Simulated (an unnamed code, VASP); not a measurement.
**Hf3N2 in two plane-wave programs**

Wanted: the spread between two codes on one cell, functional and k mesh.

Program: the unnamed code. Level of theory: plane waves, with VASP 6.6.1 beside it; relaxation of cell and atoms at PBEsol. Results are calculated unless marked as measured.

### Step 1. The structure

Symmetry: R-3m, No. 166, trigonal system. The conventional cell has a = 3.199 Å, b = 3.199 Å, c = 23.265 Å, α = 90.00°, β = 90.00°, γ = 120.00°. Hf has 6 N at 2.24 Å nearest. Nearest to Hf lie 3 N at 2.29 Å. Nearest to N lie 6 Hf at 2.24 to 2.29 Å. Farther neighbours and most contacts between anions are not listed.

As a file:

```xyz
5
Lattice="1.5994 0.9234 7.7548 -1.5994 0.9234 7.7548 0.0000 -1.8469 7.7548" Properties=species:S:1:pos:R:3 pbc="T T T"
Hf    0.0000    0.0000    0.0000
Hf    0.0000    0.0000    5.1317
Hf    0.0000    0.0000   18.1328
N     0.0000    0.0000    9.0286
N     0.0000    0.0000   14.2359
```

### Step 2. VASP: relaxation of cell and atoms, PBEsol

The relaxed volume is the usual yardstick between codes: its relative difference is about their pressure difference at one cell divided by the bulk modulus.

Lines of VASP's logs that name or quote its potential files are left out.

Contents of INCAR:

```
SYSTEM = Hf3N2
PREC = Accurate
ENCUT = 520
EDIFF = 1E-06
NELM = 120
ISMEAR = 0
SIGMA = 0.05
LREAL = .FALSE.
ALGO = Normal
GGA = PS
NBANDS = 17
LASPH = .TRUE.
LORBIT = 11
LWAVE = .FALSE.
LCHARG = .FALSE.
KPAR = 8
IBRION = 2
NSW = 40
ISIF = 3
EDIFFG = -0.02
POTIM = 0.4
```

Contents of POSCAR:

```
Hf3N2
1.0
    1.5994260774      0.9234290763      7.7548432223
   -1.5994260774      0.9234290763      7.7548432223
    0.0000000000     -1.8468581527      7.7548432223
Hf N
3 2
Direct
    0.0000000000      0.0000000000      0.0000000000
    0.2205813400      0.2205813400      0.2205813400
    0.7794186600      0.7794186600      0.7794186600
    0.3880844700      0.3880844700      0.3880844700
    0.6119155300      0.6119155300      0.6119155300
```

Contents of KPOINTS:

```
Automatic mesh
0
Gamma
7 7 7
0 0 0
```

Potentials, in the order of the species: Hf and N (PBE family, release 64).

The run is started by

```
$ mpirun -np 8 vasp_std
```

Numbers of over 12 decimals in the logs are rounded to 6 here.

What it wrote:

```text
[banner, memory and clock lines left out]
running    8 mpi-ranks, on    1 nodes
 distrk:  each k-point on    1 cores,    8 groups
 distr:  one band on    1 cores,    1 groups

 POSCAR found type information on POSCAR HfN
 POSCAR found :  2 types and       5 ions
|                                                                             |
|           W    W    AA    RRRRR   N    N  II  N    N   GGGG   !!!           |
|           W    W   A  A   R    R  NN   N  II  NN   N  G    G  !!!           |
|           W    W  A    A  R    R  N N  N  II  N N  N  G       !!!           |
|           W WW W  AAAAAA  RRRRR   N  N N  II  N  N N  G  GGG   !            |
|           WW  WW  A    A  R   R   N   NN  II  N   NN  G    G                |
|           W    W  A    A  R    R  N    N  II  N    N   GGGG   !!!           |
|                                                                             |
|     For optimal performance we recommend to set                             |
|       NCORE = 2 up to number-of-cores-per-socket                            |
|     NCORE specifies how many cores store one orbital (NPAR=cpu/NCORE).      |
|     This setting can greatly improve the performance of VASP for DFT.       |
|     The default, NCORE=1 might be grossly inefficient on modern             |
|     multi-core architectures or massively parallel machines. Do your        |
|     Unfortunately you need to use the default for GW and RPA                |
|     calculations (for HF NCORE is supported but not extensively tested      |
|     yet).                                                                   |
|                                                                             |

|                                                                             |
|               ----> ADVICE to this user running VASP <----                  |
|                                                                             |
|     You enforced a specific xc type in the INCAR file but a different       |
|     [... a line on the potential file left out ...]
|     I HOPE YOU KNOW WHAT YOU ARE DOING!                                     |
|                                                                             |

 LDA part: xc-table for (Slater+PW92), standard interpolation
 POSCAR, INCAR and KPOINTS ok, starting setup
 FFT: planning ... GRIDC
 FFT: planning ... GRID_SOFT
 FFT: planning ... GRID
 WAVECAR not read
 entering main loop
       N       E                     dE             d eps       ncg     rms          rms(c)
DAV:   1     0.656233993842E+02    0.65623E+02   -0.97653E+03  1496   0.112E+03
DAV:   2    -0.552250905415E+02   -0.12085E+03   -0.11801E+03  2083   0.210E+02
DAV:   3    -0.628658328609E+02   -0.76407E+01   -0.75720E+01  2223   0.572E+01
DAV:   4    -0.629587627841E+02   -0.92930E-01   -0.92854E-01  2096   0.642E+00
DAV:   5    -0.629601290930E+02   -0.13663E-02   -0.13657E-02  2237   0.698E-01    0.303E+01
DAV:   6    -0.576219483502E+02    0.53382E+01   -0.29690E+01  2007   0.295E+01    0.166E+01
DAV:   7    -0.571619754590E+02    0.45997E+00   -0.22145E+00  2060   0.896E+00    0.714E+00
DAV:   8    -0.570179399510E+02    0.14404E+00   -0.31358E-01  2191   0.321E+00    0.670E-01
DAV:   9    -0.570092389445E+02    0.87010E-02   -0.44019E-02  2230   0.100E+00    0.397E-01
DAV:  10    -0.570081176931E+02    0.11213E-02   -0.40577E-03  2130   0.320E-01    0.148E-01
DAV:  11    -0.570078850391E+02    0.23265E-03   -0.83017E-04  2246   0.165E-01    0.329E-02
DAV:  12    -0.570078707710E+02    0.14268E-04   -0.75232E-05  2157   0.542E-02    0.139E-02
DAV:  13    -0.570078706907E+02    0.80308E-07   -0.55576E-06  2151   0.136E-02
   1 F= -.57007871E+02 E0= -.57006732E+02  d E =-.570079E+02
[...]
2 F= -.56998326E+02 E0= -.56996979E+02  d E =0.954438E-02
[...]
3 F= -.57024718E+02 E0= -.57023452E+02  d E =-.168470E-01
[...]
4 F= -.57028167E+02 E0= -.57026646E+02  d E =-.344921E-02
 trial-energy change:   -0.003449  1 .order   -0.003454   -0.004672   -0.002235
 step:   1.7056(harm=  1.7056)  dis= 0.01491  next Energy=   -57.029196 (dE=-0.448E-02)
 bond charge predicted
       N       E                     dE             d eps       ncg     rms          rms(c)
DAV:   1    -0.570286912340E+02   -0.52361E-03   -0.45944E-01  1498   0.497E+00    0.330E-01
DAV:   2    -0.570293121277E+02   -0.62089E-03   -0.80924E-03  2263   0.541E-01    0.134E-01
DAV:   3    -0.570292055983E+02    0.10653E-03   -0.23868E-04  2092   0.968E-02    0.641E-02
DAV:   4    -0.570291901062E+02    0.15492E-04   -0.11126E-04  2228   0.678E-02    0.124E-02
DAV:   5    -0.570291900287E+02    0.77530E-07   -0.23222E-05  2123   0.273E-02    0.110E-02
DAV:   6    -0.570291894070E+02    0.62169E-06   -0.11927E-06  1101   0.778E-03
   5 F= -.57029189E+02 E0= -.57027573E+02  d E =-.447173E-02
 curvature:  -0.91 expect dE=-0.258E-04 dE for cont linesearch -0.158E-07
 trial: gam=-0.00261 g(F)=  0.129E-04 g(S)=  0.154E-04 ort =-0.987E-05 (trialstep = 0.105E+01)
 search vector abs. value=  0.284E-04
 reached required accuracy - stopping structural energy minimisation
```

From OUTCAR (step 2):

```text
ion  position               nearest neighbor table
   1  0.000  0.000  0.000-   5 2.24   4 2.24   5 2.24   5 2.24   4 2.24   4 2.24   2 3.21   3 3.21
                             2 3.21   3 3.21   2 3.21   3 3.21
   2  0.221  0.221  0.221-   5 2.29   5 2.29   5 2.29   3 3.12   3 3.12   3 3.12   1 3.21   1 3.21
                             1 3.21
   3  0.779  0.779  0.779-   4 2.29   4 2.29   4 2.29   2 3.12   2 3.12   2 3.12   1 3.21   1 3.21
                             1 3.21
   4  0.388  0.388  0.388-   1 2.24   1 2.24   1 2.24   3 2.29   3 2.29   3 2.29
   5  0.612  0.612  0.612-   1 2.24   1 2.24   1 2.24   2 2.29   2 2.29   2 2.29

  LATTYP: Found a trigonal (rhomboedric) cell.
 ALAT       =     7.9717299527
 COS(alpha) =     0.9194893776

 Subroutine GETGRP returns: Found 12 space group operations
 (whereof 12 operations were pure point group operations)

The static configuration has the point symmetry D_3d.

 Found     44 irreducible k-points:

   k-points           NKPTS =     44   k-points in BZ     NKDIM =     44   number of bands    NBANDS=     17

   dimension x,y,z NGX =    60 NGY =   60 NGZ =   60
   dimension x,y,z NGXF=   120 NGYF=  120 NGZF=  120

   ENCUT  =  520.0 eV  38.22 Ry    6.18 a.u.  14.82 14.82 14.82*2*pi/ulx,y,z

   NELECT =      22.0000    total number of electrons

 k-points in reciprocal lattice and weights: Automatic mesh
   0.00000000  0.00000000  0.00000000       0.003
   0.14285714 -0.00000000  0.00000000       0.017
   0.28571429  0.00000000 -0.00000000       0.017
   0.42857143  0.00000000  0.00000000       0.017
   0.14285714  0.14285714 -0.00000000       0.017
   0.28571429  0.14285714  0.00000000       0.035
   0.42857143  0.14285714  0.00000000       0.035
  -0.42857143  0.14285714 -0.00000000       0.035
  -0.28571429  0.14285714  0.00000000       0.035
[...]
0.42857143  0.42857143  0.42857143       0.006
  -0.42857143  0.42857143  0.42857143       0.017

 average (electrostatic) potential at core
       1 -34.1817       2 -33.4117       3 -33.4117       4 -62.5518       5 -62.5518

 E-fermi :   7.0481

 k-point     1 :       0.0000    0.0000    0.0000
  band No.  band energies     occupation
    ...
      5       1.6352      2.00000
      6       1.7919      2.00000
      7       3.3276      2.00000
      8       3.3276      2.00000
      9       4.0288      2.00000
     10       7.4310      0.00000
     11       7.5410      0.00000
     12       7.7710      0.00000
     13       7.7710      0.00000
     14       8.9396      0.00000
    ...

 k-point     2 :       0.1429   -0.0000    0.0000
  band No.  band energies     occupation
    ...
      6       1.9758      2.00000
      7       2.4602      2.00000
      8       3.0988      2.00000
      9       4.6569      2.00000
     10       6.0452      2.00000
     11       7.2294      0.00000
     12       8.2139      0.00000
     13       8.3332      0.00000
     14       8.9717      0.00000
     15       9.0236      0.00000
    ...

 k-point     3 :       0.2857    0.0000   -0.0000
  band No.  band energies     occupation
    ...
      7       2.4055      2.00000
      8       2.8641      2.00000
      9       4.8885      2.00000
     10       5.2846      2.00000
     11       6.6578      2.00000
     12       7.9374      0.00000
     13       9.3658      0.00000
     14       9.5953      0.00000
     15       9.7115      0.00000
     16      10.0919      0.00000
    ...

  Total        0.0304087      0.0304087     -0.0122239      0.0000000      0.0000000      0.0000000
  in kB        0.7200549      0.7200549     -0.2894523      0.0000000      0.0000000      0.0000000
  external PRESSURE =       0.3835525 kB  Pullay stress =       0.0000000 kB

  energy-cutoff  :      520.00
  volume of cell :       67.66
      direct lattice vectors                 reciprocal lattice vectors
     1.593471997  0.919991487  7.692427479     0.313780224  0.181161097  0.043332659
    -1.593471997  0.919991487  7.692427479    -0.313780224  0.181161097  0.043332659
     0.000000000 -1.839982973  7.692427479     0.000000000 -0.362322193  0.043332659

 POSITION                                       TOTAL-FORCE (eV/Angst)
 -----------------------------------------------------------------------------------
      0.00000      0.00000      0.00000         0.000000     -0.000000      0.000000
      0.00000     -0.00000      5.10351         0.000000      0.000000     -0.012681
      0.00000     -0.00000     17.97377         0.000000     -0.000000      0.012681
      0.00000     -0.00000      8.97454         0.000000     -0.000000      0.002580
      0.00000     -0.00000     14.10275         0.000000      0.000000     -0.002580
 -----------------------------------------------------------------------------------
    total drift:                                0.000000     -0.000000      0.000000

  FREE ENERGIE OF THE ION-ELECTRON SYSTEM (eV)
  ---------------------------------------------------
  free  energy   TOTEN  =       -57.0291894070 eV

  energy  without entropy=      -57.0259565087  energy(sigma->0) =      -57.02757296

 reached required accuracy - stopping structural energy minimisation

 total charge
# of ion       s       p       d       tot
------------------------------------------
    1        0.472   0.763   2.468   3.703
    2        0.516   0.688   2.195   3.400
    3        0.516   0.688   2.195   3.400
    4        1.235   2.485   0.000   3.719
    5        1.235   2.485   0.000   3.719
--------------------------------------------------
tot          3.973   7.109   6.859  17.940

[... 3 further parts left out ...]
```

CONTCAR:

```
Hf3N2
   1.00000000000000
     1.5934719973380436    0.9199914865738741    7.6924274791570957
    -1.5934719973380436    0.9199914865738741    7.6924274791570957
     0.0000000000000000   -1.8399829732465678    7.6924274791569998
  Hf              N
     3     2
Direct
     0.0000000000000000    0.0000000000000000    0.0000000000000000
     0.2211487123357204    0.2211487123357204    0.2211487123357202
     0.7788512876642797    0.7788512876642797    0.7788512876642798
     0.3888905097795410    0.3888905097795410    0.3888905097795409
     0.6111094902204589    0.6111094902204589    0.6111094902204590
```

The data set Hf keeps the semicore shell frozen, which is cheaper and a little less accurate.

[end of part 1 of 2]

[Lines on the potential files, build, host, timing and source positions are cut from VASP's logs without a mark.]

[Logs are printed without paths, hosts, clocks, repeated set-up lines and the standing remarks that a program may print on its own settings, such as how far it seeks lower states.]

[Hosts, paths, dates, database ids (printed as entryN), source tags and the programs' standing remarks are cut or masked in the printed files.]
